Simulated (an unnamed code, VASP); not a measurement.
# Cross-check of Ga2SbP (GaP0.40Sb0.60, zinc blende) between VASP and the unnamed code, part 2 of 2

One calculation is typed for both programs; each brings its own data sets. How far apart do they land? The cell is invented: As first built, before any earlier steps moved the atoms or strained the cell (in the runner's words): 1x1x1 conventional cells of the GaSb type (8 atoms: 2 P, 4 Ga, 2 Sb); Sb/P share their sites, the best of 600 random draws by like-pair counts in two shells; start lattice by linear mixing of the end members' cells; atoms moved at random by 0.02 A. It may not be a known or stable phase. The cell is taken from a series of runs on this material, whose earlier steps may have relaxed, scaled, displaced or heated it; both programs get it as it stands.

VASP 6.6.1 and the unnamed code.

So far. Step 2 (VASP: single point, HSE06): The run ends at a pressure of -2.50 GPa, with forces up to 0.28 eV/Å.

## (3) the unnamed code: single point, HSE06

Level of this step: the unnamed code beside VASP: Kohn-Sham DFT, plane waves, HSE06 (unnamed code).

The unnamed code runs on its default PAW (the set named soft_2) files.

The same cell, functional, mesh and smearing now go to the unnamed code, which takes its cutoff from its data sets.

The input, input.yaml:

```yaml
crystal:
  lattice:
    - [5.90066, -8.0e-05, -0.00018]
    - [-8.0e-05, 5.85154, -0.01555]
    - [-0.00018, -0.01555, 5.85154]
  atoms:
    - { symbol: P, position: [0.24822, 0.25061, 0.7504] }
    - { symbol: P, position: [0.2482, 0.7506, 0.25042] }
    - { symbol: Ga, position: [0.0265, 0.0006, 0.00039] }
    - { symbol: Ga, position: [0.02647, 0.50062, 0.50043] }
    - { symbol: Ga, position: [0.47288, 0.00061, 0.50041] }
    - { symbol: Ga, position: [0.47287, 0.50059, 0.00045] }
    - { symbol: Sb, position: [0.74768, 0.25058, 0.2504] }
    - { symbol: Sb, position: [0.74762, 0.75059, 0.75043] }
kpoints:
  mp_grid: { grid: [2, 2, 2] }
hamiltonian:
  xc: hse06
scf:
  occupations: { method: fermi_dirac, width: 0.01 }
output:
  forces: true
  eigenvalues: true
```

Started as:

```bash
$ dft run input.yaml --threads 8 --pin off --max-ram 15360MiB --backend cpu --events-out ev --progress --plain --runs-dir out
```

Numbers of over 12 decimals in the logs are rounded to 6 here.

The log of the run:

```text
exact exchange: scf.exx.singularity resolves to wigner_seitz, which cuts the screened interaction at the faces of the exchange supercell's Wigner-Seitz cell, so that each pair interacts once, at the shortest of its separations (the periodic images that this leaves out come, for a point-like exchange hole, to about 0.001 eV on a filled level). The cut falls within the interaction's reach, and what an exchange supercel [...]
Engine: dft, aarch64-unknown-linux-gnu
Pseudopotentials: kind: paw
Pseudopotential: P, paw, valence charge 5, recommended cutoff 420 eV (normal), P.paw
Pseudopotential: Ga, paw, valence charge 13, recommended cutoff 420 eV (normal), Ga.paw
Pseudopotential: Sb, paw, valence charge 15, recommended cutoff 420 eV (normal), Sb.paw
Functional definition: HSE06
  parameter a = 0.25
  parameter omega = 0.11/bohr
  exchange = pbe_x - a*pbe_x_sr(omega) + a*exact_x_sr(omega)
  correlation = pbe_c
Crystal: 8 atoms, lattice volume = 202.040 Å³
Basis set: ecut = 420 eV, 3903 PW (Γ), exchange–correlation on 80×80×80 points (8 copies of the dense FFT grid, shifted against one another)
Bands: 56, of which v1, the nominal top of the filled ones, is band 46 counted from 1 (45 counted from 0)
Symmetry: 1 space group operations
Space group: P1 (ITA 1), of the structure as read, at distance tolerance 5.9e-5 Å
k-points: 8
Non-local potential: P, projectors of the file, l = 0: 2, l = 1: 2, l = 2: 2
Non-local potential: Ga, projectors of the file, l = 0: 2, l = 1: 2, l = 2: 3, l = 3: 1
Non-local potential: Sb, projectors of the file, l = 0: 2, l = 1: 2, l = 2: 2, l = 3: 2
PAW form: soft (Blöchl's): semilocal exchange-correlation on the pseudo side does not see the compensation charge
PAW frozen core: P, regenerated for the run's functional, and the local potential with it (the file was generated under x = pbe(κ = 0.804, μ = 0.219515), c = pbe(β = 0.066725))
PAW frozen core: Ga, regenerated for the run's functional, and the local potential with it (the file was generated under x = pbe(κ = 0.804, μ = 0.219515), c = pbe(β = 0.066725))
PAW frozen core: Sb, regenerated for the run's functional, and the local potential with it (the file was generated under x = pbe(κ = 0.804, μ = 0.219515), c = pbe(β = 0.066725))
PAW one-centre angular grid: P, 110 points (default); XC on 64 Gauss nodes
PAW one-centre angular grid: Ga, 590 points (default); XC on 64 Gauss nodes
PAW one-centre angular grid: Sb, 590 points (default); XC on 64 Gauss nodes
Initial density: superposition of atomic densities (neutral atoms: chi_scale 0, normalization atom), corrected by the library's trained network
Initial wavefunctions: pseudopotential atomic-orbital guess
Functional: x = pbe(κ = 0.804, μ = 0.219515), c = pbe(β = 0.066725), warm-up for x = pbe(κ = 0.804, μ = 0.219515) + 0.25 (exact − pbe) at short range (hse, ω = 0.207870 Å⁻¹), c = pbe(β = 0.066725); HSE06 as pw.x's `hse` composes it (authors' and Libxc's form: `xc: wpbeh`)
SCF iter   1: F=—  HF=-29613.464386 eV  |F-HF|=—  |Δ(HF+E_count)|=         —  Δρ=2.08e-3  dr2=1.53e-2  ethr=1.77e-3  ⟨swp⟩=8.4  Hψ=1833  notcnv=0
preconditioner: auto → none  [insulator: Δε(μ)=0.072 eV  Ē_g=13.738 eV  σ=0.010 eV  W_gap=0.95  n_scr=40 (ndim 8)  ℏωp=22.2 eV  f_vac=0.047  D(μ)=1.58/eV (n_scr^D=6)]
SCF iter   2: F=—  HF=-29613.463686 eV  |F-HF|=—  |Δ(HF+E_count)|=   7.00e-4  Δρ=8.57e-4  dr2=4.04e-3  ethr=1.66e-5  ⟨swp⟩=6.8  Hψ=1479  notcnv=0  defer=12
SCF iter   3: F=—  HF=-29613.463410 eV  |F-HF|=—  |Δ(HF+E_count)|=   2.77e-4  Δρ=6.09e-4  dr2=1.84e-3  ethr=4.39e-6  ⟨swp⟩=6.4  Hψ=1191  notcnv=0
SCF iter   4: F=—  HF=-29613.463220 eV  |F-HF|=—  |Δ(HF+E_count)|=   1.90e-4  Δρ=2.86e-4  dr2=3.23e-4  ethr=2.00e-6  ⟨swp⟩=3.6  Hψ=934  notcnv=0
iter 5 solved again at ethr=2.31e-8 eV; its pass at ethr=3.51e-7 eV (dr2=2.13e-5 eV) is discarded
[...]
preconditioner: auto → none  [insulator: Δε(μ)=0.413 eV  Ē_g=16.359 eV  σ=0.010 eV  W_gap=1.00  n_scr=40 (ndim 8)  ℏωp=22.2 eV  f_vac=0.052  D(μ)=0.00/eV (n_scr^D=0)]
SCF iter   2: F=—  HF=-29625.189399 eV  |F-HF|=—  |Δ(HF+E_count)|=   6.54e-2  Δρ=3.30e-3  dr2=2.18e-2  ethr=1.04e-4  ⟨swp⟩=4.4  Hψ=1433  notcnv=0
SCF iter   3: F=—  HF=-29625.185954 eV  |F-HF|=—  |Δ(HF+E_count)|=   3.45e-3  Δρ=2.13e-3  dr2=9.95e-3  ethr=1.03e-5  ⟨swp⟩=4.2  Hψ=1319  notcnv=0
SCF iter   4: F=—  HF=-29625.185932 eV  |F-HF|=—  |Δ(HF+E_count)|=   2.20e-5  Δρ=5.63e-4  dr2=7.01e-3  ethr=2.55e-6  ⟨swp⟩=3.5  Hψ=1078  notcnv=0
SCF iter   5: F=—  HF=-29625.261202 eV  |F-HF|=—  |Δ(HF+E_count)|=   7.53e-2  Δρ=1.44e-3  dr2=2.17e-3  ethr=4.20e-7  ⟨swp⟩=5.0  Hψ=1829  notcnv=0
SCF iter   6: F=—  HF=-29625.260445 eV  |F-HF|=—  |Δ(HF+E_count)|=   7.57e-4  Δρ=9.23e-5  dr2=1.27e-4  ethr=4.20e-7  ⟨swp⟩=4.0  Hψ=1365  notcnv=0
[...]
SCF 2 stopped early in 8 iterations: F = -29625.261350 eV  dr2 = 3.72e-6
  Residual-converged pass: ⟨swp⟩=4.0  Hψ=1220  notcnv=0  max |occ|·‖R‖ = 6.6e-6 eV (tolerance 6.7e-6 eV)  dr2=3.74e-6  dr2_onsite=4.20e-7  max |Δocc| = 1.8e-19
hybrid outer 1: dexx = +8.298e-2 eV, tail = 2.22e-4 eV
Exchange kernel: α = 0.2500, screened, ω = 0.2079 Å⁻¹, Wigner–Seitz truncation, v(0) = 971.9877 eV·Å³, q-mesh 2×2×2, nearest image of the exchange supercell L = 11.70 Å, pair-density grid 27×27×27, without the augmentation charges, whose exchange is taken in its separable form by FFT convolution over the k-point mesh (sized by the pseudopotential files, 40×40×40 at the most), smooth part of the exact exchange by density-matrix convolution
Frozen-core exchange: fock
[...]
preconditioner: auto → none  [insulator: Δε(μ)=0.642 eV  Ē_g=16.211 eV  σ=0.010 eV  W_gap=1.00  n_scr=40 (ndim 8)  ℏωp=22.2 eV  f_vac=0.054  D(μ)=0.00/eV (n_scr^D=0)]
[...]
SCF iter   4: F=—  HF=-29625.261195 eV  |F-HF|=—  |Δ(HF+E_count)|=   3.71e-4  Δρ=3.54e-5  dr2=5.54e-6  ethr=3.50e-10  ⟨swp⟩=5.0  Hψ=1901  notcnv=0
SCF iter   5: F=—  HF=-29625.261193 eV  |F-HF|=—  |Δ(HF+E_count)|=   1.74e-6  Δρ=1.14e-5  dr2=5.48e-7  ethr=3.50e-10  ⟨swp⟩=4.8  Hψ=1374  notcnv=0
SCF iter   6: F=—  HF=-29625.261193 eV  |F-HF|=—  |Δ(HF+E_count)|=   8.35e-8  Δρ=3.01e-6  dr2=2.91e-7  ethr=3.02e-10  ⟨swp⟩=3.0  Hψ=944  notcnv=0
SCF iter   7: F=—  HF=-29625.261195 eV  |F-HF|=—  |Δ(HF+E_count)|=   1.72e-6  Δρ=6.37e-6  dr2=1.30e-7  ethr=2.91e-11  ⟨swp⟩=5.1  Hψ=1754  notcnv=0
SCF iter   8: F=—  HF=-29625.261195 eV  |F-HF|=—  |Δ(HF+E_count)|=   4.15e-8  Δρ=7.14e-7  dr2=8.46e-9  ethr=2.91e-11  ⟨swp⟩=4.0  Hψ=1003  notcnv=0
Mixer restart at iter 8: flushing history
SCF iter   9: F=—  HF=-29625.261195 eV  |F-HF|=—  |Δ(HF+E_count)|=   4.61e-8  Δρ=1.21e-6  dr2=3.85e-9  ethr=1.14e-12 (applied; sched 1.09e-12)  ⟨swp⟩=5.2  Hψ=1665  notcnv=0
SCF iter  10: F=-29625.261195 eV  HF=-29625.261195 eV  |F-HF|=4.51e-10  |Δ(HF+E_count)|=  8.80e-10  Δρ=5.85e-7  dr2=7.92e-10  ethr=1.09e-12  ⟨swp⟩=4.6  Hψ=1121  notcnv=0  defer=4
SCF 3 converged in 10 iterations: F = -29625.261195 eV  dr2 = 7.92e-10
  Residual-converged pass: ⟨swp⟩=3.2  Hψ=1139  notcnv=0  max |occ|·‖R‖ = 2.6e-7 eV (tolerance 2.7e-7 eV)  dr2=7.99e-10  dr2_onsite=4.37e-11  max |Δocc| = 5.5e-23
  greatest PAW one-centre occupation: 0.995 electrons in one spin orbital (limit 2), on the Sb atom at site 6 (counted from 0), in its partial waves of l = 2
hybrid outer 2: dexx = +5.198e-6 eV, tail = 9.43e-8 eV, Δε = 4.57e-3 eV (about 1.26e-4 eV left of the loop's levels), ΔF = 1.40e-2 eV/Å (tail 1.78e-3)
Exchange kernel: α = 0.2500, screened, ω = 0.2079 Å⁻¹, Wigner–Seitz truncation, v(0) = 971.9877 eV·Å³, q-mesh 2×2×2, nearest image of the exchange supercell L = 11.70 Å, pair-density grid 27×27×27, without the augmentation charges, whose exchange is taken in its separable form by FFT convolution over the k-point mesh (sized by the pseudopotential files, 40×40×40 at the most), smooth part of the exact exchange by density-matrix convolution
Frozen-core exchange: fock
SCF iter   1: F=—  HF=-29625.261194 eV  |F-HF|=—  |Δ(HF+E_count)|=         —  Δρ=2.58e-6  dr2=8.22e-9  ethr=5.12e-10  ⟨swp⟩=7.0  Hψ=1134  notcnv=0
SCF iter   2: F=-29625.261194 eV  HF=-29625.261194 eV  |F-HF|=8.77e-10  |Δ(HF+E_count)|=   1.76e-9  Δρ=1.19e-6  dr2=1.93e-9  ethr=8.31e-12  ⟨swp⟩=4.2  Hψ=1299  notcnv=0
SCF 4 converged in 2 iterations: F = -29625.261194 eV  dr2 = 1.93e-9
  Residual-converged pass: ⟨swp⟩=3.9  Hψ=1161  notcnv=0  max |occ|·‖R‖ = 2.7e-7 eV (tolerance 2.7e-7 eV)  dr2=1.95e-9  dr2_onsite=7.75e-10  max |Δocc| = 1.9e-23
hybrid outer 3: dexx = +4.035e-9 eV, tail = 5.45e-9 eV, Δε = 1.02e-4 eV (about 3.07e-5 eV left of the loop's levels), ΔF = 3.86e-4 eV/Å (tail 1.95e-4)
hybrid SCF converged: 3 outer / 20 inner (+10 warm-up), last move |dexx| = 4.04e-9 eV, tail = 5.45e-9 eV
Stability not checked: this state was not tested for a lower state beside it, because the functional holds exact exchange (a hybrid, or Hartree-Fock), whose exchange loop this test does not read (fock_operator; see scf.lower_state_search)
Free energy (F): -29625.261194 eV
Frozen-core exchange: fock
Harris-Foulkes:  -29625.261194 eV  (|F-HF|=8.77e-10)
Internal energy: -29625.261194 eV  (E = F + TS)
E sigma→0 (E₀):  -29625.261194 eV
Fermi energy:    7.245381 eV
--- Per-component energies (eV) ---
  E_band       = -863.948122
  E_kinetic    = 1010.633104
  E_local      = -12466.717960  (includes V_loc(G=0)·N_el)
  E_nonlocal   = 2498.631651
  E_hartree    = 5762.542584
  E_xc         = -541.334678
  E_vxc        = -435.671626  (∫ρ·V_xc dr)
  E_exx        = -289.476056  (= α·E_x^exact, valence–valence)
  E_paw        = -18113.443545  (= ΣΔE_a)
  E_vpaw       = -2416.953963  (= ΣTr[D̂ρ^β])
  E_aug_tail   = -0.000472  (compensation charges beyond the density's cutoff)
  E_ewald      = -7486.444124
  E_core_change = 0.348301  (= ΣΔE_core)
  E_smearing   = -0.000000  (= −TS)
  E_closure    = 0.000001  (closes the sum)
  Σ components = -29625.261194   (vs F -29625.261194, Δ=0.00e0)
--- Forces (eV/Å), atoms counted from 1 ---
  atom   1  P      0.04024405    -0.00004552     0.00044371
  atom   2  P      0.04066012     0.00022712     0.00000815
  atom   3  Ga    -0.23527038    -0.00017563    -0.00008653
  atom   4  Ga    -0.23527957    -0.00034509    -0.00028711
  atom   5  Ga     0.11238256    -0.00009926    -0.00016450
  atom   6  Ga     0.11222944     0.00009300    -0.00038487
  atom   7  Sb     0.08205344     0.00021045     0.00064620
  atom   8  Sb     0.08302787     0.00013141    -0.00017324
  max |Σ_I F_I| component: 4.75e-5 eV/Å
--- Band table (eV; the first three rows and the last of 8) ---
  k-point 0: bands = [... 42 lower, 4.2973, 6.5727, 6.8376, 6.9243, 7.5665, 8.3351, 8.5165, 8.6196, ... 6 higher]
  k-point 1: bands = [... 42 lower, 4.9257, 4.9258, 5.0857, 5.0859, 9.0097, 9.0097, 10.1589, 10.1590, ... 6 higher]
  k-point 2: bands = [... 42 lower, 4.9258, 4.9258, 5.0858, 5.0858, 9.0097, 9.0097, 10.1590, 10.1590, ... 6 higher]
  k-point 7: bands = [... 42 lower, 5.5042, 5.5153, 6.3269, 6.4131, 7.7198, 7.8001, 8.6345, 8.6842, ... 6 higher]
```

Wall time 22 s (8 threads of Arm Neoverse V2, shared host); peak memory 2.3 GiB.

## (4) Differences

Known differences besides the potentials themselves: exact exchange at q = 0 is treated differently, which shows on coarse meshes; VASP keeps PBE cores, the unnamed code makes them for the functional; the data sets hold 92 valence electrons in the unnamed code (on its default PAW (the set named soft_2) files) and 72 in VASP; the cutoff is 420 eV in the unnamed code and 400 eV in VASP; VASP takes a coarser grid for exact exchange (PRECFOCK = Fast). Total energies have different zeros and are not compared.

Both answers:

```csv
quantity,unnamed code,VASP,difference
gap on the k mesh (eV),0.642,0.661,-0.019
```

Forces (eV/Å; atoms numbered as in POSCAR):

```csv
atom,"unnamed code x, y, z","VASP x, y, z"
P1,"0.040, 0.000, 0.000","0.041, 0.000, 0.000"
P2,"0.041, 0.000, 0.000","0.041, 0.000, 0.000"
Ga3,"-0.235, 0.000, 0.000","-0.285, 0.000, 0.000"
Ga4,"-0.235, 0.000, 0.000","-0.285, 0.000, 0.000"
Ga5,"0.112, 0.000, 0.000","0.161, 0.000, 0.000"
Ga6,"0.112, 0.000, 0.000","0.161, 0.000, 0.000"
Sb7,"0.082, 0.000, 0.001","0.082, 0.000, 0.001"
Sb8,"0.083, 0.000, 0.000","0.083, 0.000, 0.000"
```

The forces differ by 20 meV/Å r.m.s., which is 20.4 % of the r.m.s. force of 0.098 eV/Å (both taken over all components). A gap on the mesh is an upper bound, since the band edges may lie between its points.

## (5) Outcome

| Item | Value |
| --- | --- |
| r.m.s. force difference (single point, HSE06) | 20 meV/Å |

What this shows: The r.m.s. force difference is 20 meV/Å (single point, HSE06), beyond the 12 meV/Å picked in this series as the mark of a large difference. The data sets hold unlike numbers of valence electrons (92 in the unnamed code and 72 in VASP), so part of the differences may come from the potentials. What causes the difference of the single point, HSE06 pair stays open here. How closely two codes agree says nothing of how well the functional describes the real material.

[Lines on the potential files, build, host, timing and source positions are cut from VASP's logs without a mark.]

[Logs are printed without paths, hosts, clocks, repeated set-up lines and the standing remarks that a program may print on its own settings, such as how far it seeks lower states.]

[Hosts, paths, dates, database ids (printed as entryN), source tags and the programs' standing remarks are cut or masked in the printed files.]

[VASP runs that did not converge can be left out without a line of their own.]
